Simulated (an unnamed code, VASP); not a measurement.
**Cross-check of HfO2 between VASP and the unnamed code**

Wanted: the spread between two codes on one cell, functional and k mesh. The cell is taken from a series of runs on this material, whose earlier steps may have relaxed, scaled, displaced or heated it; both programs get it as it stands.

Program: the unnamed code. Level of theory: plane waves, with VASP 6.6.1 beside it; PBE. Results are calculated unless marked as measured.

## 1. Set-up

The structure is cubic, space group Fm-3m (No. 225). The conventional cell has a = 5.011 Å, b = 5.011 Å, c = 5.011 Å, α = 90.00°, β = 90.00°, γ = 90.00°. Nearest to Hf lie 8 O at 2.17 Å. O has 4 Hf at 2.17 Å nearest. Farther neighbours and most contacts between anions are not listed.

## 2. VASP: single point, PBE, pair 1

A single point takes one fixed geometry, so differences don't come from the geometry; what else differs is listed under the comparison.

Lines of VASP's logs that name or quote its potential files are left out.

Input file INCAR:

```
SYSTEM = HfO2
PREC = Accurate
ENCUT = 520
EDIFF = 1E-06
NELM = 120
ISMEAR = 0
SIGMA = 0.01
LREAL = .FALSE.
ALGO = Normal
GGA = PE
NBANDS = 17
LASPH = .TRUE.
LORBIT = 11
LWAVE = .FALSE.
LCHARG = .FALSE.
ISIF = 2
GGA_COMPAT = .FALSE.
EFERMI = MIDGAP
```

Input file POSCAR:

```
HfO2
1.0
    0.0000000000      2.5052914730      2.5052914730
    2.5052914730      0.0000000000      2.5052914730
    2.5052914730      2.5052914730      0.0000000000
Hf O
1 2
Direct
    0.0000000000      0.0000000000      0.0000000000
    0.7500000000      0.7500000000      0.7500000000
    0.2500000000      0.2500000000      0.2500000000
```

Input file KPOINTS:

```
Automatic mesh
0
Gamma
8 8 8
0 0 0
```

The projector-augmented-wave data sets are Hf_pv and O (PBE family, release 64).

The run is started by

```
mpirun -np 1 vasp_std
```

Numbers of over 12 decimals in the logs are rounded to 6 here.

What it wrote:

```text
[banner, memory and clock lines left out]
running    1 mpi-ranks, on    1 nodes
 distrk:  each k-point on    1 cores,    1 groups
 distr:  one band on    1 cores,    1 groups

 POSCAR found type information on POSCAR HfO
 POSCAR found :  2 types and       3 ions
 LDA part: xc-table for (Slater+PW92), standard interpolation
 POSCAR, INCAR and KPOINTS ok, starting setup
 FFT: planning ... GRIDC
 FFT: planning ... GRID_SOFT
 FFT: planning ... GRID
 WAVECAR not read
 entering main loop
       N       E                     dE             d eps       ncg     rms          rms(c)
DAV:   1     0.940731180649E+02    0.94073E+02   -0.12874E+04   986   0.129E+03
DAV:   2    -0.323081436536E+02   -0.12638E+03   -0.12346E+03  1284   0.300E+02
DAV:   3    -0.359079480971E+02   -0.35998E+01   -0.35915E+01  1097   0.462E+01
DAV:   4    -0.359280017087E+02   -0.20054E-01   -0.20049E-01  1357   0.387E+00
DAV:   5    -0.359281248790E+02   -0.12317E-03   -0.12317E-03  1103   0.273E-01    0.517E+01
DAV:   6    -0.303203139203E+02    0.56078E+01   -0.22431E+01  1016   0.345E+01    0.441E+01
DAV:   7    -0.302406549816E+02    0.79659E-01   -0.66823E-01  1131   0.701E+00    0.299E+01
DAV:   8    -0.302257685597E+02    0.14886E-01   -0.20910E-01  1019   0.452E+00    0.847E+00
DAV:   9    -0.302105184785E+02    0.15250E-01   -0.48618E-02  1031   0.191E+00    0.225E+00
DAV:  10    -0.302106739794E+02   -0.15550E-03   -0.31874E-03  1138   0.454E-01    0.117E-01
DAV:  11    -0.302106829892E+02   -0.90098E-05   -0.17001E-04  1179   0.111E-01    0.189E-01
DAV:  12    -0.302106956688E+02   -0.12680E-04   -0.44493E-05  1025   0.470E-02    0.498E-02
DAV:  13    -0.302106966844E+02   -0.10156E-05   -0.15360E-06  1124   0.103E-02    0.120E-02
DAV:  14    -0.302106969545E+02   -0.27010E-06   -0.17369E-07   631   0.339E-03
   1 F= -.30210697E+02 E0= -.30210697E+02  d E =0.000000E+00
```

OUTCAR, selected parts (step 2):

```text
ion  position               nearest neighbor table
   1  0.000  0.000  0.000-   2 2.17   3 2.17   2 2.17   2 2.17   2 2.17   3 2.17   3 2.17   3 2.17

  LATTYP: Found a face centered cubic cell.
 ALAT       =     5.0105829460

 Subroutine GETGRP returns: Found 48 space group operations
 (whereof 48 operations were pure point group operations)

The static configuration has the point symmetry O_h .

 Found     29 irreducible k-points:

   k-points           NKPTS =     29   k-points in BZ     NKDIM =     29   number of bands    NBANDS=     17

   dimension x,y,z NGX =    28 NGY =   28 NGZ =   28
   dimension x,y,z NGXF=    56 NGYF=   56 NGZF=   56

   ENCUT  =  520.0 eV  38.22 Ry    6.18 a.u.   6.59  6.59  6.59*2*pi/ulx,y,z

   NELECT =      22.0000    total number of electrons

 k-points in reciprocal lattice and weights: Automatic mesh
   0.00000000  0.00000000  0.00000000       0.002
   0.12500000  0.00000000  0.00000000       0.016
   0.25000000  0.00000000  0.00000000       0.016
   0.37500000  0.00000000  0.00000000       0.016
   0.50000000  0.00000000  0.00000000       0.008
   0.12500000  0.12500000  0.00000000       0.012
   0.25000000  0.12500000  0.00000000       0.047
   0.37500000  0.12500000  0.00000000       0.047
   0.50000000  0.12500000  0.00000000       0.047
[...]
-0.37500000  0.50000000  0.12500000       0.023
  -0.25000000  0.50000000  0.25000000       0.012

 average (electrostatic) potential at core
       1 -36.8648       2 -69.2719       3 -69.2719

 E-fermi :   6.5351

 k-point     1 :       0.0000    0.0000    0.0000
  band No.  band energies     occupation
    ...
      7      -0.9773      2.00000
      8      -0.9773      2.00000
      9       3.9624      2.00000
     10       3.9624      2.00000
     11       3.9624      2.00000
     12       8.5518      0.00000
     13       8.5518      0.00000
     14      10.7081      0.00000
     15      15.4628      0.00000
     16      15.4628      0.00000
    ...

 k-point     2 :       0.1250    0.0000    0.0000
  band No.  band energies     occupation
    ...
      7      -0.8199      2.00000
      8      -0.5329      2.00000
      9       3.5036      2.00000
     10       3.6645      2.00000
     11       3.6645      2.00000
     12       8.8629      0.00000
     13       8.8629      0.00000
     14      11.3151      0.00000
     15      14.7152      0.00000
     16      15.1755      0.00000
    ...

 k-point     3 :       0.2500    0.0000    0.0000
  band No.  band energies     occupation
    ...
      7      -0.4325      2.00000
      8       0.4939      2.00000
      9       2.5888      2.00000
     10       3.1279      2.00000
     11       3.1279      2.00000
     12       9.3268      0.00000
     13       9.3268      0.00000
     14      11.8866      0.00000
     15      14.1983      0.00000
     16      14.6664      0.00000
    ...

  Total        1.9696810      1.9696810      1.9696810      0.0000000     -0.0000000     -0.0000000
  in kB      100.3463778    100.3463778    100.3463778      0.0000000     -0.0000000     -0.0000000
  external PRESSURE =     100.3463778 kB  Pullay stress =       0.0000000 kB

  energy-cutoff  :      520.00
  volume of cell :       31.45
      direct lattice vectors                 reciprocal lattice vectors
     0.000000000  2.505291473  2.505291473    -0.199577576  0.199577576  0.199577576
     2.505291473  0.000000000  2.505291473     0.199577576 -0.199577576  0.199577576
     2.505291473  2.505291473  0.000000000     0.199577576  0.199577576 -0.199577576

 POSITION                                       TOTAL-FORCE (eV/Angst)
 -----------------------------------------------------------------------------------
      0.00000      0.00000      0.00000        -0.000000     -0.000000      0.000000
      3.75794      3.75794      3.75794         0.000000      0.000000      0.000000
      1.25265      1.25265      1.25265        -0.000000     -0.000000     -0.000000
 -----------------------------------------------------------------------------------
    total drift:                                0.000000      0.000000      0.000000

  FREE ENERGIE OF THE ION-ELECTRON SYSTEM (eV)
  ---------------------------------------------------
  free  energy   TOTEN  =       -30.2106969545 eV

  energy  without entropy=      -30.2106969545  energy(sigma->0) =      -30.21069695

 total charge
# of ion       s       p       d       tot
------------------------------------------
    1        0.303   6.618   1.422   8.342
    2        1.563   3.576   0.000   5.140
    3        1.563   3.576   0.000   5.140
--------------------------------------------------
tot          3.429  13.770   1.422  18.622

[... 3 further parts left out ...]
```

Harder data sets than Hf_pv exist (the GW ones), and pressures, volumes and forces can shift noticeably with them.

## 3. The unnamed code: single point, PBE, pair 1

The unnamed code runs on its default PAW (the set named soft_2) files.

The same cell, functional and mesh now go to the unnamed code, which takes its cutoff from its data sets.

Input file input.yaml:

```yaml
crystal:
  lattice:
    - [0.0, 2.505291473, 2.505291473]
    - [2.505291473, 0.0, 2.505291473]
    - [2.505291473, 2.505291473, 0.0]
  atoms:
    - { symbol: Hf, position: [0.0, 0.0, 0.0] }
    - { symbol: O, position: [0.75, 0.75, 0.75] }
    - { symbol: O, position: [0.25, 0.25, 0.25] }
kpoints:
  mp_grid: { grid: [8, 8, 8] }
scf:
  occupations: { method: fixed }
hamiltonian:
  xc: pbe
  pseudopotentials: { kind: paw }
output:
  optics:
    e_range: [0, 20]
    de: 0.05
    sigma: 0.1
    nscf_kmesh: { grid: [10, 10, 10] }
    bands: { spectra_wanted_up_to: 20 }
```

The run is started by

```
dft run input.yaml --threads 4 --pin off --max-ram 8192MiB --backend cpu --events-out ev --progress --plain --runs-dir out
```

What it wrote:

```text
Engine: dft, aarch64-unknown-linux-gnu
Pseudopotentials: kind: paw
Pseudopotential: Hf, paw, valence charge 26, recommended cutoff 420 eV (normal), Hf.paw
Pseudopotential: O, paw, valence charge 6, recommended cutoff 420 eV (normal), O.paw
Functional definition: PBE
  parameter kappa = 0.804
  parameter beta = 0.066725
  exchange = pbe_x(kappa = kappa, mu = beta*pi^2/3)
  correlation = pbe_c(beta = beta)
Crystal: 3 atoms, lattice volume = 31.449 Å³
Basis set: ecut = 420 eV, 609 PW (Γ)
Bands: 23, of which v1, the nominal top of the filled ones, is band 19 counted from 1 (18 counted from 0)
Symmetry: 48 space group operations
Space group: Fm-3m (ITA 225), of the structure as read, at distance tolerance 3.2e-5 Å
k-points: 29 of 512
Non-local potential: Hf, projectors of the file, l = 0: 3, l = 1: 2, l = 2: 2, l = 3: 3
Non-local potential: O, projectors of the file, l = 0: 2, l = 1: 2, l = 2: 1
PAW form: soft (Blöchl's): semilocal exchange-correlation on the pseudo side does not see the compensation charge
PAW one-centre angular grid: Hf, 590 points (default); XC on 64 Gauss nodes
PAW one-centre angular grid: O, 110 points (default); XC on 64 Gauss nodes
Initial density: superposition of atomic densities (neutral atoms: chi_scale 0, normalization atom), corrected by the library's trained network
Initial wavefunctions: pseudopotential atomic-orbital guess
Functional: x = pbe(κ = 0.804, μ = 0.219515), c = pbe(β = 0.066725)
SCF iter   1: F=—  HF=-16861.338648 eV  |F-HF|=—  |Δ(HF+E_count)|=         —  Δρ=2.55e-3  dr2=1.39e-3  ethr=1.77e-3  ⟨swp⟩=4.0  Hψ=2176  notcnv=0  defer=56
preconditioner: auto → none  [insulator: Δε(μ)=3.888 eV  Ē_g=18.454 eV  n_scr=14 (ndim 8)  ℏωp=39.7 eV  f_vac=0.061  ε∞_Penn≈5.6]
SCF iter   2: F=—  HF=-16861.339575 eV  |F-HF|=—  |Δ(HF+E_count)|=   9.26e-4  Δρ=1.83e-3  dr2=6.60e-4  ethr=3.66e-6  ⟨swp⟩=2.0  Hψ=1413  notcnv=0  defer=58
SCF iter   3: F=—  HF=-16861.339567 eV  |F-HF|=—  |Δ(HF+E_count)|=   7.88e-6  Δρ=7.72e-4  dr2=7.80e-5  ethr=1.74e-6  ⟨swp⟩=2.0  Hψ=1093  notcnv=0  defer=58
SCF iter   4: F=—  HF=-16861.339748 eV  |F-HF|=—  |Δ(HF+E_count)|=   1.81e-4  Δρ=9.65e-5  dr2=1.92e-6  ethr=2.05e-7  ⟨swp⟩=2.0  Hψ=1163  notcnv=0  defer=50
SCF iter   5: F=—  HF=-16861.339754 eV  |F-HF|=—  |Δ(HF+E_count)|=   6.27e-6  Δρ=4.98e-5  dr2=5.09e-7  ethr=5.05e-9  ⟨swp⟩=2.1  Hψ=1202  notcnv=0
SCF iter   6: F=—  HF=-16861.339754 eV  |F-HF|=—  |Δ(HF+E_count)|=   5.49e-8  Δρ=2.42e-5  dr2=9.03e-8  ethr=1.34e-9  ⟨swp⟩=2.1  Hψ=831  notcnv=0
SCF iter   7: F=—  HF=-16861.339754 eV  |F-HF|=—  |Δ(HF+E_count)|=   3.87e-8  Δρ=7.63e-6  dr2=1.50e-8  ethr=2.38e-10  ⟨swp⟩=2.0  Hψ=1177  notcnv=0
SCF iter   8: F=—  HF=-16861.339754 eV  |F-HF|=—  |Δ(HF+E_count)|=   3.47e-9  Δρ=2.88e-6  dr2=2.11e-9  ethr=3.95e-11  ⟨swp⟩=2.0  Hψ=744  notcnv=0
SCF iter   9: F=—  HF=-16861.339754 eV  |F-HF|=—  |Δ(HF+E_count)|=  5.24e-10  Δρ=2.90e-7  dr2=2.06e-11  ethr=5.56e-12  ⟨swp⟩=2.3  Hψ=1102  notcnv=0
SCF iter  10: F=-16861.339754 eV  HF=-16861.339754 eV  |F-HF|=0.00e0  |Δ(HF+E_count)|=    0.00e0  Δρ=1.92e-8  dr2=9.11e-14  ethr=1.00e-12  ⟨swp⟩=5.0  Hψ=2272  notcnv=0
SCF 1 converged in 10 iterations: F = -16861.339754 eV  dr2 = 9.11e-14
  greatest PAW one-centre occupation: 0.999 electrons in one spin orbital (limit 2), on the Hf atom at site 0 (counted from 0), in its partial waves of l = 3
NSCF: frozen V_eff on 47 k-points
NSCF: frozen V_eff on 1 k-points
[...]
output.optics: what the bands over the 38 summed would add to eps1, eps2 and the energy-loss function is held between a lower and an upper bound (7 Lanczos steps). eps1, eps2 and their loss function (loss_summed_bands) are given on every row as the summed bands alone make them. Along an axis, on a row where the two bounds hold the loss function to about 1 % of the greater of itself and 0.5 % of |1/eps|, its cell (loss_completed) is given, with the completed eps1 and eps2 that it is formed of (a cell that is left empty reads nan in the table and null in the record). The two bounds hold it so along every axis on all 401 rows up to 20.000 eV. [rest of the remark cut]
SCF converged after 10 iterations
Free energy (F): -16861.339754 eV
Harris-Foulkes:  -16861.339754 eV  (|F-HF|=0.00e0)
Internal energy: -16861.339754 eV  (E = F + TS)
E sigma→0 (E₀):  -16861.339754 eV
Fermi energy:    16.792903 eV
--- Per-component energies (eV) ---
  E_band       = 83.498646
  E_kinetic    = 775.755552
  E_local      = -5633.537964  (includes V_loc(G=0)·N_el)
  E_nonlocal   = -1146.720894
  E_hartree    = 2595.339894
  E_xc         = -448.916959
  E_vxc        = -456.395319  (∫ρ·V_xc dr)
  E_paw        = -7243.579568  (= ΣΔE_a)
  E_vpaw       = 1353.712576  (= ΣTr[D̂ρ^β])
  E_aug_tail   = 0.004923  (compensation charges beyond the density's cutoff)
  E_ewald      = -5759.684737
  E_smearing   = -0.000000  (= −TS)
  E_closure    = -0.000000  (closes the sum)
  Σ components = -16861.339754   (vs F -16861.339754, Δ=0.00e0)
--- Band table (eV; the first three rows and the last of 29) ---
  k-point 0: bands = [... 15 lower, 11.1689, 16.1576, 16.1576, 16.1576, 20.7503, 20.7503, 22.8513, 27.6689]
  k-point 1: bands = [... 15 lower, 11.6349, 15.6956, 15.8561, 15.8561, 21.0602, 21.0602, 23.4556, 26.9188]
  k-point 2: bands = [... 15 lower, 12.6903, 14.7672, 15.3160, 15.3160, 21.5221, 21.5221, 24.0448, 26.3844]
  k-point 28: bands = [... 15 lower, 14.1219, 14.1219, 15.2879, 16.5736, 21.7383, 22.1150, 24.1855, 24.1855]
```

The job ended after 9.2 s (4 threads of Arm Neoverse V1, shared host; peak memory 0.72 GiB).

## 4. Differences

Known differences besides the potentials themselves: fixed occupations in the unnamed code, narrow Gaussian smearing in VASP; the data sets hold 38 valence electrons in the unnamed code (on its default PAW (the set named soft_2) files) and 22 in VASP; the cutoff is 420 eV in the unnamed code and 520 eV in VASP. Total energies have different zeros and are not compared.

The two programs side by side:

| quantity | unnamed code | VASP | difference |
| --- | --- | --- | --- |
| gap on the k mesh (eV) | 3.872 | 3.897 | -0.025 |

A gap on the mesh is an upper bound, since the band edges may lie between its points; neither run holds spin-orbit coupling, which can move the band edges of a compound of Hf.

## 5. VASP: single point, PBE, pair 2

With cell and atoms fixed, the geometry can't cause a difference; cores, projectors, grids and the points listed under the comparison can. The cell compared in this pair holds 32.45 Å³, against 31.45 Å³ for the pair before.

INCAR is that of step 2.

Input file POSCAR:

```
HfO2
1.0
    0.0000000000      2.5316649003      2.5316649003
    2.5316649003      0.0000000000      2.5316649003
    2.5316649003      2.5316649003      0.0000000000
Hf O
1 2
Direct
    0.0000000000      0.0000000000      0.0000000000
    0.7500000000      0.7500000000      0.7500000000
    0.2500000000      0.2500000000      0.2500000000
```

KPOINTS is that of step 2.

The run is started by

```
mpirun -np 1 vasp_std
```

What it wrote:

```text
[... set-up lines as in an earlier step ...]
 entering main loop
       N       E                     dE             d eps       ncg     rms          rms(c)
DAV:   1     0.940453388405E+02    0.94045E+02   -0.12797E+04   986   0.128E+03
DAV:   2    -0.318850492242E+02   -0.12593E+03   -0.12181E+03  1284   0.298E+02
DAV:   3    -0.359915171690E+02   -0.41065E+01   -0.40974E+01  1151   0.484E+01
DAV:   4    -0.360169909583E+02   -0.25474E-01   -0.25466E-01  1284   0.415E+00
[...]
DAV:  12    -0.302472082551E+02   -0.15614E-04   -0.51430E-05  1039   0.500E-02    0.576E-02
DAV:  13    -0.302472094129E+02   -0.11578E-05   -0.15394E-06  1134   0.103E-02    0.120E-02
DAV:  14    -0.302472097201E+02   -0.30722E-06   -0.24795E-07   636   0.397E-03
   1 F= -.30247210E+02 E0= -.30247210E+02  d E =0.000000E+00
```

Parts of OUTCAR (step 5):

```text
  Total        0.2770431      0.2770431      0.2770431      0.0000000      0.0000000      0.0000000
  in kB       13.6775788     13.6775788     13.6775788      0.0000000      0.0000000      0.0000000
  external PRESSURE =      13.6775788 kB  Pullay stress =       0.0000000 kB

 POSITION                                       TOTAL-FORCE (eV/Angst)
 -----------------------------------------------------------------------------------
      0.00000      0.00000      0.00000        -0.000000      0.000000      0.000000
      3.79750      3.79750      3.79750         0.000000      0.000000      0.000000
      1.26583      1.26583      1.26583        -0.000000     -0.000000     -0.000000
 -----------------------------------------------------------------------------------
    total drift:                                0.000000      0.000000      0.000000

  FREE ENERGIE OF THE ION-ELECTRON SYSTEM (eV)
  ---------------------------------------------------
  free  energy   TOTEN  =       -30.2472097201 eV

  energy  without entropy=      -30.2472097201  energy(sigma->0) =      -30.24720972

[... 1 part as in an earlier step ...]

[... 2 further parts left out ...]
[key lines of the parts left out:]
E-fermi :   6.2193
```

The run ends at a pressure of 1.37 GPa.

## 6. The unnamed code: single point, PBE, pair 2

The same cell, functional and mesh now go to the unnamed code, which takes its cutoff from its data sets.

The cell is taken from a series of runs on this material, whose earlier steps may have relaxed, scaled, displaced or heated it; both programs get it as it stands.

Changes to input.yaml since step 3:

```diff
@@ -2,5 +2,5 @@
   lattice:
-    - [0.0, 2.505291473, 2.505291473]
-    - [2.505291473, 0.0, 2.505291473]
-    - [2.505291473, 2.505291473, 0.0]
+    - [0.0, 2.5316649003, 2.5316649003]
+    - [2.5316649003, 0.0, 2.5316649003]
+    - [2.5316649003, 2.5316649003, 0.0]
   atoms:
```

The run is started by

```
dft run input.yaml --threads 4 --pin off --max-ram 8192MiB --backend cpu --events-out ev --progress --plain --runs-dir out
```

What it wrote:

```text
[...]
Crystal: 3 atoms, lattice volume = 32.453 Å³
Basis set: ecut = 420 eV, 609 PW (Γ)
Bands: 23, of which v1, the nominal top of the filled ones, is band 19 counted from 1 (18 counted from 0)
Symmetry: 48 space group operations
[...]
k-points: 29 of 512
[...]
Fermi energy:    16.139656 eV
[...]
--- Band table (eV; the first three rows and the last of 29) ---
  k-point 0: bands = [... 15 lower, 10.7200, 15.5208, 15.5208, 15.5208, 20.0309, 20.0309, 21.9540, 26.6218]
  k-point 1: bands = [... 15 lower, 11.1558, 15.0590, 15.2319, 15.2319, 20.3209, 20.3209, 22.5627, 25.9189]
  k-point 2: bands = [... 15 lower, 12.1538, 14.1414, 14.7077, 14.7077, 20.7548, 20.7548, 23.1935, 25.3994]
  k-point 28: bands = [... 15 lower, 13.5390, 13.5390, 14.6902, 15.9291, 20.9688, 21.3186, 23.2582, 23.2582]
[key lines of the parts left out:]
SCF converged after 10 iterations
Free energy (F): -16861.399741 eV
```

Elapsed: 9.6 s, on 4 threads of Arm Neoverse V1, shared host; peak memory 0.75 GiB.

(Continued in part 2 of 2.)

[Lines on the potential files, build, host, timing and source positions are cut from VASP's logs without a mark.]

[Logs are printed without paths, hosts, clocks, repeated set-up lines and the standing remarks that a program may print on its own settings, such as how far it seeks lower states.]

[Hosts, paths, dates, database ids (printed as entryN), source tags and the programs' standing remarks are cut or masked in the printed files.]

[VASP runs that did not converge can be left out without a line of their own.]
